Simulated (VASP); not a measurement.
# MgAu (Pm-3m) in VASP: a series of runs

MgAu is run at these levels: r2SCAN; tasks: single point.

Program: VASP 6.6.1. These are calculated values, not measurements. Logs are shortened: lines on timing, memory, paths and dates and some standing lists are left out, and cuts for length are marked.

### Step 1. The cell of the first run

It takes space group Pm-3m (No. 221, cubic). Conventional cell: a = 3.272 Å, b = 3.272 Å, c = 3.272 Å, α = 90.00°, β = 90.00°, γ = 90.00°. Within 3.7 Å of Mg (site symmetry m-3m) lie 8 Au at 2.83 Å and 6 Mg at 3.27 Å. Au (site symmetry m-3m) has 8 Mg at 2.83 Å and 6 Au at 3.27 Å within 3.7 Å.

### Step 2. Single point, r2SCAN

POSCAR reads:

```
MgAu
1.0
    3.2716163867      0.0000000000      0.0000000000
    0.0000000000      3.2716163867      0.0000000000
    0.0000000000      0.0000000000      3.2716163867
Mg Au
1 1
Direct
    0.5000000000      0.5000000000      0.5000000000
    0.0000000000      0.0000000000      0.0000000000
```

INCAR.step1 reads:

```
SYSTEM = MgAu
ALGO = Normal
EDIFF = 1E-5
ENCUT = 660
GGA = PE
GGA_COMPAT = .FALSE.
ISMEAR = -1
LASPH = .TRUE.
LCHARG = .FALSE.
LREAL = .FALSE.
LWAVE = .TRUE.
NBANDS = 14
NELM = 120
PREC = Accurate
SIGMA = 0.1
```

INCAR.step2 reads:

```
SYSTEM = MgAu
ALGO = Normal
EDIFF = 1E-6
ENCUT = 660
GGA_COMPAT = .FALSE.
ISIF = 2
ISMEAR = -1
ISTART = 1
LASPH = .TRUE.
LCHARG = .FALSE.
LMIXTAU = .TRUE.
LREAL = .FALSE.
LWAVE = .FALSE.
METAGGA = R2SCAN
NBANDS = 14
NELM = 120
PREC = Accurate
SIGMA = 0.1
```

KPOINTS reads:

```
k-points
0
G
  10 10 10
  0 0 0
```

Potentials or basis: VASP PAW PBE potentials, release 64 (Mg, Au).

The run is started by

```console
> cat potpaw_PBE.64/Mg/POTCAR potpaw_PBE.64/Au/POTCAR > POTCAR
> cp INCAR.step1 INCAR
> mpirun -np 1 vasp_std > vasp.out
> cp INCAR.step2 INCAR
> mpirun -np 1 vasp_std > vasp.out
```

OUTCAR:

```text
SYSTEM = MgAu
   EDIFF = 1E-6
   ENCUT = 660
   ISIF = 2
   ISMEAR = -1
   ISTART = 1
   LASPH = .TRUE.
   LREAL = .FALSE.
   METAGGA = R2SCAN
   NELM = 120
   PREC = Accurate

 ion  position               nearest neighbor table
   1  0.500  0.500  0.500-   2 2.83   2 2.83   2 2.83   2 2.83   2 2.83   2 2.83   2 2.83   2 2.83

   2  0.000  0.000  0.000-   1 2.83   1 2.83   1 2.83   1 2.83   1 2.83   1 2.83   1 2.83   1 2.83

  LATTYP: Found a simple cubic cell.
 ALAT       =     3.2716163867

  Lattice vectors:

 A1 = (   3.2716163867,   0.0000000000,   0.0000000000)
 A2 = (   0.0000000000,   3.2716163867,   0.0000000000)
 A3 = (   0.0000000000,   0.0000000000,   3.2716163867)

Analysis of symmetry for initial positions (statically):
=====================================================================
 Subroutine PRICEL returns:
 Original cell was already a primitive cell.

 Routine SETGRP: Setting up the symmetry group for a
 simple cubic supercell.

 Subroutine GETGRP returns: Found 48 space group operations
 (whereof 48 operations were pure point group operations)
 out of a pool of 48 trial point group operations.

The static configuration has the point symmetry O_h .

Analysis of symmetry for dynamics (positions and initial velocities):
=====================================================================
 Subroutine PRICEL returns:
 Original cell was already a primitive cell.

 Routine SETGRP: Setting up the symmetry group for a
 simple cubic supercell.

 Subroutine GETGRP returns: Found 48 space group operations
 (whereof 48 operations were pure point group operations)
 out of a pool of 48 trial point group operations.

The dynamic configuration has the point symmetry O_h .

 Subroutine INISYM returns: Found 48 space group operations
 (whereof 48 operations are pure point group operations),
 and found     1 'primitive' translations

----------------------------------------------------------------------------------------

                                     Primitive cell

  volume of cell :      35.0177

  direct lattice vectors                    reciprocal lattice vectors
     3.271616387  0.000000000  0.000000000     0.305659308  0.000000000  0.000000000
     0.000000000  3.271616387  0.000000000     0.000000000  0.305659308  0.000000000
     0.000000000  0.000000000  3.271616387     0.000000000  0.000000000  0.305659308

  length of vectors
     3.271616387  3.271616387  3.271616387     0.305659308  0.305659308  0.305659308

  position of ions in fractional coordinates (direct lattice)
     0.500000000  0.500000000  0.500000000
     0.000000000  0.000000000  0.000000000
[... 89 lines left out ...]
   NUPDOWN=      -1.0000    fix difference up-down
   EMIN   =  10.00;   EMAX   =-10.00  energy-range for DOS
   EFERMI =   0.00;   METHOD = LEGACY
   ISMEAR =    -1;   SIGMA  =   0.10  broadening in eV -4-tet -1-fermi 0-gaus
   EFERMI_NEDOS =   21; number of points for ismear=-14 and -15
   IALGO  =     38    algorithm
   IMIX   =      4    mixing-type and parameters
     AMIX     =   0.40;   BMIX     =  1.00
     AMIX_MAG =   1.60;   BMIX_MAG =  1.00
  volume/ion in A,a.u.               =      17.51       118.16
  Fermi-wavevector in a.u.,A,eV,Ry     =   1.176595  2.223442 18.835568  1.384375
  Thomas-Fermi vector in A             =   2.312956
   LORBIT       =      0    0 simple, 1 ext, 2 COOP (PROOUT), +10 PAW based schemes
   METAGGA = R2SCAN    functional components
   LHFCALC =     F    Hartree Fock is set to
   AEXX    =    0.0000 exact exchange contribution
   IVDW    =     0    specifies the selected vdW correction
   LEPSILON=     F    determine dielectric tensor
   LRPA    =     F    only Hartree local field effects (RPA)
 non-spin polarized calculation
  energy-cutoff  :      660.00
  volume of cell :       35.02
 maximum number of plane-waves:      1376
 NGX is ok and might be reduce to    28
   NGX = 13   NGY = 13   NGZ = 13

 number of electron      12.9999999 magnetization

 Free energy of the ion-electron system (eV)
  ---------------------------------------------------
  ext. energy  EPLUGINS =         0.00000000
  ---------------------------------------------------
  free energy    TOTEN  =       -56.01063289 eV

  energy without entropy =      -55.99796155  energy(sigma->0) =      -56.00429722

 E-fermi :   6.6653     XC(G=0): -11.7791

 val. band max:        6.3766399089   @ k =   0.5000   0.4000   0.4000
 cond. band min:       6.6671157837   @ k =   0.5000   0.5000   0.3000
 fundamental gap:      0.2904758748
 Fermi energy:         6.6652838108

 k-point     1 :       0.0000    0.0000    0.0000
  band No.  band energies     occupation
      1      -2.8413      2.00000
      2       0.6023      2.00000
      3       0.6023      2.00000
      4       2.4115      2.00000
      5       2.4115      2.00000
      6       2.4115      2.00000
      7      12.4070      0.00000
      8      12.4070      0.00000
      9      12.4070      0.00000
     10      16.0158      0.00000
     11      16.0158      0.00000
     12      17.7057      0.00000
     13      25.0135      0.00000
     14      25.0135      0.00000
[... 377 lines left out ...]
      1      -1.1821      2.00000
      2       0.9225      2.00000
      3       1.2572      2.00000
      4       1.8231      2.00000
      5       1.9545      2.00000
      6       2.3168      2.00000
      7       7.1235      0.02026
      8      12.7737      0.00000
      9      12.8340      0.00000
     10      16.2008      0.00000
     11      19.2565      0.00000
     12      19.6923      0.00000
     13      20.9444      0.00000
     14      23.1715      0.00000

 [... further k-points ...]

------------------------ aborting loop because EDIFF is reached ----------------------------------------

  FORCE on cell =-STRESS in cart. coord.  units (eV):
  Direction    XX          YY          ZZ          XY          YZ          ZX
  --------------------------------------------------------------------------------------
  -------------------------------------------------------------------------------------
  Total       -0.1104554     -0.1104554     -0.1104554      0.0000000     -0.0000000      0.0000000
  in kB       -5.0537107     -5.0537107     -5.0537107      0.0000000     -0.0000000      0.0000000
  external PRESSURE =      -5.0537107 kB  Pullay stress =       0.0000000 kB

 VOLUME and BASIS-vectors are now :
 -----------------------------------------------------------------------------
  energy-cutoff  :      660.00
  volume of cell :       35.02
      direct lattice vectors                 reciprocal lattice vectors
     3.271616387  0.000000000  0.000000000     0.305659308  0.000000000  0.000000000
     0.000000000  3.271616387  0.000000000     0.000000000  0.305659308  0.000000000
     0.000000000  0.000000000  3.271616387     0.000000000  0.000000000  0.305659308

 POSITION                                       TOTAL-FORCE (eV/Angst)
 -----------------------------------------------------------------------------------
      1.63581      1.63581      1.63581         0.000000      0.000000      0.000000
      0.00000      0.00000      0.00000         0.000000      0.000000      0.000000
 -----------------------------------------------------------------------------------
    total drift:                               -0.000000     -0.000000     -0.000000

  FREE ENERGIE OF THE ION-ELECTRON SYSTEM (eV)
  ---------------------------------------------------
  free  energy   TOTEN  =       -56.0106328942 eV

  energy  without entropy=      -55.9979615468  energy(sigma->0) =      -56.00429722
```

OSZICAR.step1:

```text
N       E                     dE             d eps       ncg     rms          rms(c)
DAV:   1     0.606776419324E+02    0.60678E+02   -0.66192E+03  1600   0.951E+02
DAV:   2    -0.526443244679E+01   -0.65942E+02   -0.60467E+02  1874   0.183E+02
DAV:   3    -0.651585053635E+01   -0.12514E+01   -0.12477E+01  2024   0.242E+01
DAV:   4    -0.652064548561E+01   -0.47949E-02   -0.47947E-02  1850   0.178E+00
DAV:   5    -0.652068986310E+01   -0.44377E-04   -0.44377E-04  2060   0.178E-01    0.548E+00
DAV:   6    -0.600152594617E+01    0.51916E+00   -0.21713E+00  1724   0.115E+01    0.277E+00
DAV:   7    -0.597976998614E+01    0.21756E-01   -0.20828E-02  1748   0.130E+00    0.156E+00
DAV:   8    -0.596740009176E+01    0.12370E-01   -0.61187E-03  1784   0.559E-01    0.965E-02
DAV:   9    -0.596740909870E+01   -0.90069E-05   -0.15556E-04  1964   0.829E-02    0.449E-02
DAV:  10    -0.596741164909E+01   -0.25504E-05   -0.74395E-06  1394   0.264E-02
   1 F= -.59674116E+01 E0= -.59602072E+01  d E =-.144089E-01
```

Run time: 2 min. Hardware: 1 thread of Oxide Virtual Turin-like, shared host; peak memory 0.17 GiB.

What came out:

| Item | Value |
| --- | --- |
| Free energy | -56.0106 eV |
| Pressure | -0.5 GPa |
| Band gap on the k mesh | zero (an odd number of electrons rules out a gap without spin polarisation) |

Levels at points of the mesh, in eV from the Fermi level:
```tsv
k point	band 4	band 5	band 6	band 7	band 8	band 9
(0.00, 0.00, 0.00)	-4.25	-4.25	-4.25	5.74	5.74	5.74
(0.50, 0.00, 0.00)	-4.97	-4.35	-4.16	-2.71	7.94	8.95
(0.50, 0.50, 0.00)	-4.86	-3.50	-1.38	-1.38	-0.65	4.38
(0.50, 0.50, 0.50)	-3.46	-3.46	2.05	2.05	2.05	2.66
```

Caveat: the PAW data sets were made with another functional, which shifts forces and pressure a little; spin-orbit coupling is left out, which moves the levels of the heavy elements.

### Step 3. Single point, r2SCAN

POSCAR reads:

```
MgAu
1.0
    3.2716163900      0.0000000000      0.0000000000
    0.0000000000      3.2716163900      0.0000000000
    0.0000000000      0.0000000000      3.2716163900
Mg Au
1 1
Direct
    0.5000000000      0.5000000000      0.5000000000
    0.0000000000      0.0000000000      0.0000000000
```

INCAR.step1 reads:

```
  PREC = Accurate
  ENCUT = 660
  ISMEAR = -1
  SIGMA = 0.1
  LREAL = F
  LASPH = T
  NELM = 120
  NBANDS = 14
  GGA = PE
  ALGO = Normal
  EDIFF = 1E-5
  LWAVE = T
  LCHARG = F
  GGA_COMPAT = F
```

INCAR.step2 reads:

```
  PREC = Accurate
  ENCUT = 660
  EDIFF = 1E-6
  ISMEAR = -1
  SIGMA = 0.1
  LREAL = F
  LASPH = T
  NELM = 120
  ALGO = Normal
  ISIF = 2
  LWAVE = F
  LCHARG = F
  METAGGA = R2SCAN
  LMIXTAU = T
  NBANDS = 14
  ISTART = 1
  GGA_COMPAT = F
```

KPOINTS reads:

```
Automatic mesh
0
Gamma
  10 10 10
```

Potentials or basis: VASP PAW PBE potentials, release 64 (Mg, Au).

The run is started by

```console
> cat potpaw_PBE.64/Mg/POTCAR potpaw_PBE.64/Au/POTCAR > POTCAR
> cp INCAR.step1 INCAR
> mpirun -np 1 vasp_std > vasp.out
> cp INCAR.step2 INCAR
> mpirun -np 1 vasp_std > vasp.out
```

OUTCAR:

```text
PREC = Accurate
   ENCUT = 660
   EDIFF = 1E-6
   ISMEAR = -1
   LREAL = F
   LASPH = T
   NELM = 120
   ISIF = 2
   METAGGA = R2SCAN
   ISTART = 1

 ion  position               nearest neighbor table
   1  0.500  0.500  0.500-   2 2.83   2 2.83   2 2.83   2 2.83   2 2.83   2 2.83   2 2.83   2 2.83

   2  0.000  0.000  0.000-   1 2.83   1 2.83   1 2.83   1 2.83   1 2.83   1 2.83   1 2.83   1 2.83

  LATTYP: Found a simple cubic cell.
 ALAT       =     3.2716163900

  Lattice vectors:

 A1 = (   3.2716163900,   0.0000000000,   0.0000000000)
 A2 = (   0.0000000000,   3.2716163900,   0.0000000000)
 A3 = (   0.0000000000,   0.0000000000,   3.2716163900)

Analysis of symmetry for initial positions (statically):
=====================================================================
 Subroutine PRICEL returns:
 Original cell was already a primitive cell.

 Routine SETGRP: Setting up the symmetry group for a
 simple cubic supercell.

 Subroutine GETGRP returns: Found 48 space group operations
 (whereof 48 operations were pure point group operations)
 out of a pool of 48 trial point group operations.

The static configuration has the point symmetry O_h .

Analysis of symmetry for dynamics (positions and initial velocities):
=====================================================================
 Subroutine PRICEL returns:
 Original cell was already a primitive cell.

 Routine SETGRP: Setting up the symmetry group for a
 simple cubic supercell.

 Subroutine GETGRP returns: Found 48 space group operations
 (whereof 48 operations were pure point group operations)
 out of a pool of 48 trial point group operations.

The dynamic configuration has the point symmetry O_h .

 Subroutine INISYM returns: Found 48 space group operations
 (whereof 48 operations are pure point group operations),
 and found     1 'primitive' translations

----------------------------------------------------------------------------------------

                                     Primitive cell

  volume of cell :      35.0177
[... 119 lines left out ...]
   LRPA    =     F    only Hartree local field effects (RPA)
 non-spin polarized calculation
  energy-cutoff  :      660.00
  volume of cell :       35.02
 maximum number of plane-waves:      1376
 NGX is ok and might be reduce to    28
   NGX = 13   NGY = 13   NGZ = 13

 number of electron      12.9999999 magnetization

 Free energy of the ion-electron system (eV)
  ---------------------------------------------------
  ext. energy  EPLUGINS =         0.00000000
  ---------------------------------------------------
  free energy    TOTEN  =       -56.01063289 eV

  energy without entropy =      -55.99796155  energy(sigma->0) =      -56.00429722

 E-fermi :   6.6653     XC(G=0): -11.7791

 val. band max:        6.3766398762   @ k =   0.5000   0.4000   0.4000
 cond. band min:       6.6671157464   @ k =   0.5000   0.5000   0.3000
 fundamental gap:      0.2904758702
 Fermi energy:         6.6652837769

 k-point     1 :       0.0000    0.0000    0.0000
  band No.  band energies     occupation
      1      -2.8413      2.00000
      2       0.6023      2.00000
      3       0.6023      2.00000
      4       2.4115      2.00000
      5       2.4115      2.00000
      6       2.4115      2.00000
      7      12.4070      0.00000
      8      12.4070      0.00000
      9      12.4070      0.00000
     10      16.0158      0.00000
     11      16.0158      0.00000
     12      17.7057      0.00000
     13      25.0135      0.00000
     14      25.0135      0.00000
[... 377 lines left out ...]
      1      -1.1821      2.00000
      2       0.9225      2.00000
      3       1.2572      2.00000
      4       1.8231      2.00000
      5       1.9545      2.00000
      6       2.3168      2.00000
      7       7.1235      0.02026
      8      12.7737      0.00000
      9      12.8340      0.00000
     10      16.2008      0.00000
     11      19.2565      0.00000
     12      19.6923      0.00000
     13      20.9444      0.00000
     14      23.1715      0.00000

 [... further k-points ...]

------------------------ aborting loop because EDIFF is reached ----------------------------------------

  FORCE on cell =-STRESS in cart. coord.  units (eV):
  Direction    XX          YY          ZZ          XY          YZ          ZX
  --------------------------------------------------------------------------------------
  -------------------------------------------------------------------------------------
  Total       -0.1104555     -0.1104555     -0.1104555      0.0000000      0.0000000      0.0000000
  in kB       -5.0537169     -5.0537169     -5.0537169      0.0000000      0.0000000      0.0000000
  external PRESSURE =      -5.0537169 kB  Pullay stress =       0.0000000 kB

 VOLUME and BASIS-vectors are now :
 -----------------------------------------------------------------------------
  energy-cutoff  :      660.00
  volume of cell :       35.02
      direct lattice vectors                 reciprocal lattice vectors
     3.271616390  0.000000000  0.000000000     0.305659307  0.000000000  0.000000000
     0.000000000  3.271616390  0.000000000     0.000000000  0.305659307  0.000000000
     0.000000000  0.000000000  3.271616390     0.000000000  0.000000000  0.305659307

 POSITION                                       TOTAL-FORCE (eV/Angst)
 -----------------------------------------------------------------------------------
      1.63581      1.63581      1.63581         0.000000      0.000000      0.000000
      0.00000      0.00000      0.00000         0.000000      0.000000      0.000000
 -----------------------------------------------------------------------------------
    total drift:                               -0.000000     -0.000000     -0.000000

  FREE ENERGIE OF THE ION-ELECTRON SYSTEM (eV)
  ---------------------------------------------------
  free  energy   TOTEN  =       -56.0106328943 eV

  energy  without entropy=      -55.9979615468  energy(sigma->0) =      -56.00429722
```

OSZICAR.step1:

```text
N       E                     dE             d eps       ncg     rms          rms(c)
DAV:   1     0.606776418049E+02    0.60678E+02   -0.66192E+03  1600   0.951E+02
DAV:   2    -0.526443244793E+01   -0.65942E+02   -0.60467E+02  1874   0.183E+02
DAV:   3    -0.651585053516E+01   -0.12514E+01   -0.12477E+01  2024   0.242E+01
DAV:   4    -0.652064548375E+01   -0.47949E-02   -0.47947E-02  1850   0.178E+00
DAV:   5    -0.652068986153E+01   -0.44378E-04   -0.44377E-04  2060   0.178E-01    0.548E+00
DAV:   6    -0.600152594722E+01    0.51916E+00   -0.21713E+00  1724   0.115E+01    0.277E+00
DAV:   7    -0.597976998723E+01    0.21756E-01   -0.20828E-02  1748   0.130E+00    0.156E+00
DAV:   8    -0.596740009366E+01    0.12370E-01   -0.61187E-03  1784   0.559E-01    0.965E-02
DAV:   9    -0.596740910054E+01   -0.90069E-05   -0.15556E-04  1964   0.829E-02    0.449E-02
DAV:  10    -0.596741165128E+01   -0.25507E-05   -0.74395E-06  1394   0.264E-02
   1 F= -.59674117E+01 E0= -.59602072E+01  d E =-.144089E-01
```

It took 2 min on 1 thread of Oxide Virtual Turin-like, shared host; peak memory 0.17 GiB.

What came out:

```yaml
Free_energy: -56.0106 eV
Pressure: -0.5 GPa
Band_gap_on_the_k_mesh: zero (an odd number of electrons rules out a gap without spin polarisation)
```

Levels at points of the mesh, in eV from the Fermi level:
```tsv
k point	band 4	band 5	band 6	band 7	band 8	band 9
(0.00, 0.00, 0.00)	-4.25	-4.25	-4.25	5.74	5.74	5.74
(0.50, 0.00, 0.00)	-4.97	-4.35	-4.16	-2.71	7.94	8.95
(0.50, 0.50, 0.00)	-4.86	-3.50	-1.38	-1.38	-0.65	4.38
(0.50, 0.50, 0.50)	-3.46	-3.46	2.05	2.05	2.05	2.66
```

Caveat: the PAW data sets were made with another functional, which shifts forces and pressure a little; spin-orbit coupling is left out, which moves the levels of the heavy elements.

[end of part 1 of 2]

The gap in the log of VASP goes by the Fermi energy; the results here count the filled bands.